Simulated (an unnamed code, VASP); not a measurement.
# Cross-check of TiFe between VASP and the unnamed code, part 2 of 2

Aim: how closely do two programs agree when they are given the same cell, functional and k mesh?  The cell comes out of the VASP series on this material, whose earlier steps may have relaxed, scaled or displaced it; both programs get it as it stands.

VASP 6.6.1 and the unnamed code.

So far: The starting structure; VASP: relaxation of cell and atoms, PBEsol with D3(BJ).

### 3. The unnamed code: relaxation of cell and atoms, PBEsol with D3(BJ)

Level of this step: the unnamed code beside VASP: Kohn-Sham DFT, plane waves, PBEsol with D3(BJ) (unnamed code).

The unnamed code runs on its default PAW (the set named soft_2) files.

The same cell, functional, mesh and smearing now go to the unnamed code, which takes its cutoff from its data sets.

Contents of input.yaml:

```yaml
crystal:
  lattice:
    - [2.8803292115, 0.0, 0.0]
    - [0.0, 2.8803292115, 0.0]
    - [0.0, 0.0, 2.8803292115]
  atoms:
    - { symbol: Fe, position: [0.0, 0.0, 0.0], spin: 3.0 }
    - { symbol: Ti, position: [0.5, 0.5, 0.5], spin: 1.0 }
hamiltonian:
  xc: pbesol
  pseudopotentials: { kind: paw }
  dispersion: d3bj
magnetization:
  spin_polarized: true
kpoints:
  mp_grid: { grid: [10, 10, 10] }
scf:
  occupations: { method: methfessel_paxton, width: 0.1 }
relax:
  f_tol: 0.01
  max_steps: 60
  cell: { stress_tol: 0.05 }
output:
  forces: true
  stress: true
  write_density: true
  write_potential: true
  elf: true
  volumetric_format: npy
```

On the command line:

```sh
> dft run input.yaml --threads 4 --pin off --max-ram 9216MiB --backend cpu --events-out ev --progress --plain --runs-dir out
```

Numbers of over 12 decimals in the logs are rounded to 6 here.

The program printed:

```text
Engine: dft, aarch64-unknown-linux-gnu
Pseudopotentials: kind: paw
Pseudopotential: Fe, paw, valence charge 16, recommended cutoff 420 eV (normal), Fe.paw
Pseudopotential: Ti, paw, valence charge 12, recommended cutoff 420 eV (normal), Ti.paw
Functional definition: PBEsol
  exchange = pbesol_x
  correlation = pbesol_c
Crystal: 2 atoms, lattice volume = 23.896 Å³
Basis set: ecut = 420 eV, 461 PW (Γ), exchange–correlation on 40×40×40 points (8 copies of the dense FFT grid, shifted against one another)
Bands: 20, of which v1, the nominal top of the filled ones, is band 14 counted from 1 (13 counted from 0)
Symmetry: 48 space group operations
Space group: Pm-3m (ITA 221), of the structure as read, at distance tolerance 2.9e-5 Å
Magnetic group: BNS 221.92 (UNI 1594), of the structure as read, at distance tolerance 2.9e-5 Å
k-points: 56 of 1000
Non-local potential: Fe, projectors of the file, l = 0: 3, l = 1: 2, l = 2: 3, l = 3: 1
Non-local potential: Ti, projectors of the file, l = 0: 3, l = 1: 2, l = 2: 3, l = 3: 1
PAW form: soft (Blöchl's): semilocal exchange-correlation on the pseudo side does not see the compensation charge
PAW frozen core: Fe, regenerated for the run's functional, and the local potential with it (the file was generated under x = pbe(κ = 0.804, μ = 0.219515), c = pbe(β = 0.066725))
PAW frozen core: Ti, regenerated for the run's functional, and the local potential with it (the file was generated under x = pbe(κ = 0.804, μ = 0.219515), c = pbe(β = 0.066725))
PAW one-centre angular grid: Fe, 590 points (default); XC on 64 Gauss nodes
PAW one-centre angular grid: Ti, 590 points (default); XC on 64 Gauss nodes
Initial density: superposition of atomic densities (chi_scale 0.1, normalization cell)
Starting moments: Σ|m| = 4 μB on 2 of 2 sites
Initial wavefunctions: pseudopotential atomic-orbital guess
Functional: x = pbesol(κ = 0.804, μ = 0.123457), c = pbesol(β = 0.046)
SCF iter   1: F=—  HF=-6922.990108 eV  |F-HF|=—  |Δ(HF+E_count)|=         —  Δρ=1.22e-1 (↑1.22e-1 ↓4.45e-2)  dr2=2.39e0  dr2_m=1.10e0  M=2.073 μB ∫|m|=2.237 μB  β_m=0.30  ethr=3.10e-3  ⟨swp⟩=3.7  Hψ=8290  notcnv=0
Mixer restart at iter 1: flushing history
preconditioner: auto → none  [metal: Δε(μ)=0.016 eV  Ē_g=6.324 eV  σ=0.100 eV  W_gap=0.09  n_scr=6 (ndim 8)  ℏωp=26.3 eV  f_vac=0.000  D(μ)=2.32/eV (n_scr^D=26)  sad-step TF]
SCF iter   2: F=—  HF=-6922.499888 eV  |F-HF|=—  |Δ(HF+E_count)|=   4.90e-1  Δρ=7.58e-2 (↑7.58e-2 ↓4.28e-2)  dr2=6.44e-1  dr2_m=6.81e-1  M=1.877 μB ∫|m|=2.195 μB  β_m=0.51  ethr=3.10e-3  ⟨swp⟩=2.4  Hψ=4388  notcnv=0  defer=85
SCF iter   3: F=—  HF=-6923.846862 eV  |F-HF|=—  |Δ(HF+E_count)|=    1.35e0  Δρ=8.45e-2 (↑8.45e-2 ↓4.07e-2)  dr2=1.40e0  dr2_m=5.83e-1  M=1.123 μB ∫|m|=2.092 μB  β_m=0.45  ethr=2.30e-3  ⟨swp⟩=3.2  Hψ=4793  notcnv=0  defer=85
SCF iter   4: F=—  HF=-6924.257829 eV  |F-HF|=—  |Δ(HF+E_count)|=   4.11e-1  Δρ=3.93e-2 (↑3.07e-2 ↓3.93e-2)  dr2=3.14e-2  dr2_m=2.59e-1  M=0.717 μB ∫|m|=2.056 μB  β_m=0.67  ethr=2.30e-3  ⟨swp⟩=2.7  Hψ=4494  notcnv=0  defer=102
SCF iter   5: F=—  HF=-6924.997184 eV  |F-HF|=—  |Δ(HF+E_count)|=         —  Δρ=9.27e-2 (↑9.27e-2 ↓8.25e-2)  dr2=2.13e-2  dr2_m=1.67e0  M=0.009 μB ∫|m|=0.604 μB  β_m=1.00  ethr=1.12e-4  ⟨swp⟩=2.2  Hψ=4005  notcnv=0  defer=103
Mixer restart at iter 5: flushing history
SCF iter   6: F=—  HF=-6924.831883 eV  |F-HF|=—  |Δ(HF+E_count)|=   1.65e-1  Δρ=3.48e-2 (↑1.08e-2 ↓3.48e-2)  dr2=4.12e-1  dr2_m=3.19e-2  M=0.028 μB ∫|m|=0.370 μB  β_m=0.67  ethr=1.79e-4  ⟨swp⟩=2.5  Hψ=4982  notcnv=0  defer=113
SCF iter   7: F=—  HF=-6925.080003 eV  |F-HF|=—  |Δ(HF+E_count)|=   2.48e-1  Δρ=7.12e-2 (↑7.12e-2 ↓4.30e-2)  dr2=2.64e0  dr2_m=4.47e-2  M=-0.008 μB ∫|m|=0.198 μB  β_m=0.35  ethr=1.79e-4  ⟨swp⟩=3.1  Hψ=5680  notcnv=0  defer=112  recentre
SCF iter   8: F=—  HF=-6924.790640 eV  |F-HF|=—  |Δ(HF+E_count)|=   2.89e-1  Δρ=1.73e-2 (↑6.45e-3 ↓1.73e-2)  dr2=2.43e-2  dr2_m=3.04e-2  M=0.017 μB ∫|m|=0.259 μB  β_m=0.04  ethr=1.79e-4  ⟨swp⟩=2.7  Hψ=5437  notcnv=0  defer=125
SCF iter   9: F=—  HF=-6924.787393 eV  |F-HF|=—  |Δ(HF+E_count)|=   3.25e-3  Δρ=1.11e-2 (↑9.20e-3 ↓1.11e-2)  dr2=8.02e-4  dr2_m=2.25e-2  M=0.013 μB ∫|m|=0.221 μB  β_m=0.35  ethr=8.68e-5  ⟨swp⟩=2.0  Hψ=3398  notcnv=0  defer=119
SCF iter  10: F=—  HF=-6924.789038 eV  |F-HF|=—  |Δ(HF+E_count)|=   1.64e-3  Δρ=9.00e-4 (↑9.00e-4 ↓8.85e-4)  dr2=1.66e-4  dr2_m=4.14e-5  M=-0.000 μB ∫|m|=0.008 μB  β_m=0.44  ethr=2.86e-6  ⟨swp⟩=2.2  Hψ=4275  notcnv=0  defer=119
SCF iter  11: F=—  HF=-6924.788945 eV  |F-HF|=—  |Δ(HF+E_count)|=   9.23e-5  Δρ=6.16e-4 (↑6.16e-4 ↓6.12e-4)  dr2=1.94e-5  dr2_m=5.49e-5  M=-0.001 μB ∫|m|=0.011 μB  β_m=0.55  ethr=5.94e-7  ⟨swp⟩=2.1  Hψ=3592  notcnv=0  defer=117
SCF iter  12: F=—  HF=-6924.787544 eV  |F-HF|=—  |Δ(HF+E_count)|=         —  Δρ=1.83e-4 (↑1.44e-4 ↓1.83e-4)  dr2=3.07e-5  dr2_m=4.08e-7  M=0.000 μB ∫|m|=0.000 μB  β_m=0.55  ethr=6.93e-8  ⟨swp⟩=2.0  Hψ=3352  notcnv=0  defer=117
Mixer restart at iter 12: flushing history
iteration 12: the input's own smearing fills from here on; a Gaussian of 0.1 eV has filled iterations ahead of it
[...]
SCF iter  17: F=—  HF=-6924.787541 eV  |F-HF|=—  |Δ(HF+E_count)|=   1.47e-9  S|Δr|=    0.00e0  Δρ=4.05e-6 (↑2.12e-6 ↓4.05e-6)  dr2=7.13e-9  dr2_m=7.34e-10  M=0.000 μB ∫|m|=0.000 μB  β_m=0.89  ethr=1.07e-10  ⟨swp⟩=5.8  Hψ=8936  notcnv=0
SCF iter  18: F=—  HF=-6924.787541 eV  |F-HF|=—  |Δ(HF+E_count)|=  4.40e-10  S|Δr|=    0.00e0  Δρ=2.18e-6 (↑2.18e-6 ↓6.68e-7)  dr2=6.17e-10  dr2_m=4.28e-10  M=0.000 μB ∫|m|=0.000 μB  β_m=0.94  ethr=2.55e-11  ⟨swp⟩=5.5  Hψ=8932  notcnv=0
SCF iter  19: F=—  HF=-6924.787541 eV  |F-HF|=—  |Δ(HF+E_count)|=  4.26e-10  S|Δr|=    0.00e0  Δρ=1.10e-6 (↑3.89e-7 ↓1.10e-6)  dr2=1.97e-10  dr2_m=7.21e-11  M=0.000 μB ∫|m|=0.000 μB  β_m=0.86  ethr=2.20e-12  ⟨swp⟩=5.4  Hψ=8805  notcnv=0
SCF iter  20: F=-6924.787541 eV  HF=-6924.787541 eV  |F-HF|=1.46e-11  |Δ(HF+E_count)|=  1.36e-11  S|Δr|=    0.00e0  Δρ=3.22e-7 (↑3.22e-7 ↓9.85e-8)  dr2=1.73e-11  dr2_m=8.39e-12  M=0.000 μB ∫|m|=0.000 μB  ethr=1.00e-12  ⟨swp⟩=5.0  Hψ=8336  notcnv=0
WARN: the starting moments were not kept: the SCF closed with an absolute magnetisation of 1.7e-5 μB, where they sum to 4 μB in size (2 sites). That is at most 0.1 of that sum. Measured as dr2_m measures the in/out step, that magnetisation stands 1.9e-10 eV from none, at or under the dr2_threshold of 1.0e-7 eV: it is no larger than a step whose dr2_m would equal this threshold. The system may hold no moment; this SCF [...]
SCF 1 converged in 20 iterations: F = -6924.787541 eV  dr2 = 1.73e-11
  greatest PAW one-centre occupation: 1.000 electrons in one spin orbital (limit 2), on the Fe atom at site 0 (counted from 0), in its partial waves of l = 0
relax step   1: F+E_penalty+E_count = -6924.78754133 eV  Δ(F+E_penalty+E_count) = +0.000e0 eV  max|allowed force component| = 1.654e-28 eV/Å  Δτ_max = 0.0000 Å  P = +0.651 GPa  Ω = 23.896 Å³  (20 SCF iters, accepted)
[...]
relax step   2: F+E_penalty+E_count = -6924.78765168 eV  Δ(F+E_penalty+E_count) = -1.104e-4 eV  max|allowed force component| = 7.428e-30 eV/Å  Δτ_max = 0.0000 Å  P = +0.103 GPa  Ω = 23.953 Å³  energy of the carried Pulay correction = -2.371e-5 eV  (10 SCF iters, dr2 threshold 2.00e-7 eV, accepted)
[...]
relax step   3: F+E_penalty+E_count = -6924.78765070 eV  Δ(F+E_penalty+E_count) = +9.855e-7 eV  max|allowed force component| = 4.010e-30 eV/Å  Δτ_max = 0.0000 Å  P = +0.000 GPa  Ω = 23.964 Å³  energy of the carried Pulay correction = -2.818e-5 eV  (8 SCF iters, dr2 threshold 2.66e-8 eV, accepted)
[...]
relax step   4: F+E_penalty+E_count = -6924.78766600 eV  Δ(F+E_penalty+E_count) = -1.530e-5 eV  max|allowed force component| = 1.775e-30 eV/Å  Δτ_max = 0.0000 Å  P = +0.003 GPa  Ω = 23.964 Å³  stress off target by 2.97e-3 GPa  SCF on the basis re-selected at this cell (its energy is not comparable with the rows above)  (5 SCF iters)
basis re-selected at this cell: Δ(F+E_penalty+E_count) = -1.530e-5 eV, ΔP = +0.003 GPa vs the last step (what re-selecting the basis moved, of the pressure what is left beyond the Pulay correction that the steps carried, after the strain that the cell walked since its last selection, with what the two solves' SCF thresholds leave and, on support functions, any second-order correction that the steps lacked; it is no m [...]
SCF converged after 5 iterations
Stability not checked: this state was not tested for a lower state beside it, because cold or Methfessel-Paxton smearing, or corrected tetrahedra, fill the levels in a way that the test cannot read (fill_not_monotonic; see scf.lower_state_search)
Magnetization: 0.0000 μB (14.0000 up, 14.0000 down)
Absolute magnetization: 0.0000 μB (∫|ρ↑−ρ↓|, with the PAW one-centre terms)
Spin contamination: 0.0000 ħ² per cell (⟨S²⟩ above its minimum at these occupations)
Per-site moments (μB) at R_I (Å): [(-6.207659735458398e-8, 1.029929), (1.7968541431934688e-7, 1.029929)]
Free energy (F): -6924.787666 eV
Harris-Foulkes:  -6924.787666 eV  (|F-HF|=2.73e-12)
Internal energy: -6924.787539 eV  (E = F + TS)
E sigma→0 (E₀):  -6924.787634 eV
Entropy (-TS):   -0.000127 eV (-0.063 meV/atom)
Fermi energy:    18.882317 eV
--- Per-component energies (eV) ---
  E_band       = -301.573815
  E_kinetic    = 634.949586
  E_local      = -2795.311156  (includes V_loc(G=0)·N_el)
  E_nonlocal   = 223.344274
  E_hartree    = 1190.259720
  E_xc         = -217.768947
  E_vxc        = -278.201590  (∫ρ·V_xc dr)
  E_paw        = -2356.224568  (= ΣΔE_a)
  E_vpaw       = -466.875398  (= ΣTr[D̂ρ^β])
  E_aug_tail   = 0.001017  (compensation charges beyond the density's cutoff)
  E_ewald      = -3603.247409
  E_disp       = -1.108642  (pairwise vdW)
  E_core_change = 0.318586  (= ΣΔE_core)
  E_smearing   = -0.000127  (= −TS)
  E_closure    = 0.000000  (closes the sum)
  Σ components = -6924.787666   (vs F -6924.787666, Δ=0.00e0)
--- Forces (eV/Å), atoms counted from 1 ---
  atom   1  Fe     0.00000000     0.00000000    -0.00000000
  atom   2  Ti    -0.00000000     0.00000000     0.00000000
  max |Σ_I F_I| component: 2.76e-30 eV/Å
--- Stress (GPa, compression-positive) ---
        0.002970      -0.000000       0.000000
       -0.000000       0.002970      -0.000000
        0.000000      -0.000000       0.002970
  P = ⅓ Tr σ = 0.0030 GPa (0.030 kbar)
--- Band table (eV; the first three rows and the last of 112) ---
  k-point 0 ↑: bands = [... 10 lower, 14.6799, 17.7614, 17.7614, 17.7614, 20.2468, 20.2468, 22.3999, 22.3999, ... 2 higher]
  k-point 1 ↑: bands = [... 10 lower, 14.8029, 17.7454, 17.7454, 17.8112, 20.1049, 20.3005, 22.0674, 22.0674, ... 2 higher]
  k-point 2 ↑: bands = [... 10 lower, 15.1160, 17.7117, 17.7117, 17.9486, 19.6996, 20.4148, 21.3319, 21.3319, ... 2 higher]
  k-point 55 ↓: bands = [... 10 lower, 16.5874, 16.7523, 16.7523, 16.7523, 18.9499, 18.9499, 22.7359, 22.7359, ... 2 higher]
--- Relaxed structure (3 steps of the walk, 3 accepted, 1 SCFs on fresh bases) ---
  F+E_penalty+E_count = -6924.78766600 eV   max|allowed force component| = 1.775e-30 eV/Å   (the final SCF, on the basis selected at the relaxed cell)
  cell:  # Å, volume = 23.9639 Å³
    - [2.883053, 0, 0]
    - [0, 2.883053, 0]
    - [0, 0, 2.883053]
  atoms:
    - { symbol: Fe, position: [0, 0, 0] }
    - { symbol: Ti, position: [0.5, 0.5, 0.5] }
```

The job ended after 9.1 s (4 threads of Arm Neoverse N1, shared host; peak memory 0.36 GiB).

### 4. Differences

Known differences besides the PAW data sets themselves: both relaxations stop at a tolerance, which leaves soft axes loose, and VASP keeps its plane-wave basis; the data sets hold 28 valence electrons in the unnamed code (default PAW (the set named soft_2) files) and 20 in VASP; the cutoff is 420 eV in the unnamed code and 450 eV in VASP; the unnamed code makes its cores anew for this functional, VASP keeps those of its PBE data sets; VASP leaves aspherical gradient terms in its spheres out (LASPH is not set), the unnamed code keeps them; the unnamed code adds a Pulay correction to the stress that steers its cell, VASP none. Total energies have different zeros and are not compared.

The two programs side by side:

```tsv
quantity	unnamed code	VASP	difference
volume (Å³)	23.96	23.87	+0.39 %
edge a after relaxation, in the typed setting (Å)	2.883	2.879	+0.13 %
```

The walks stopped with 0.00 GPa left in the unnamed code and 0.05 GPa in VASP; each walk ends within a tolerance, so the volume difference is uncertain by about these residues over the bulk modulus, most in soft cells.

### 5. What came out

```
difference in volume (relaxation of cell and atoms, PBEsol with D3(BJ)) : 0.39 %
```

The difference in volume is 0.39 % (relaxation of cell and atoms, PBEsol with D3(BJ)), within the 1.2 % picked in this series as the mark of a large difference, as far as the stopping tolerances let one tell. Differences of this kind measure data sets and numerical settings, not the functional's error against experiment.

[Lines on the potential files, build, host, timing and source positions are cut from VASP's logs without a mark.]

[Logs are printed without paths, hosts, clocks, repeated set-up lines and the standing remarks that a program may print on its own settings, such as how far it seeks lower states.]

[Hosts, paths, dates, database ids (printed as entryN), source tags and the programs' standing remarks are cut or masked in the printed files.]
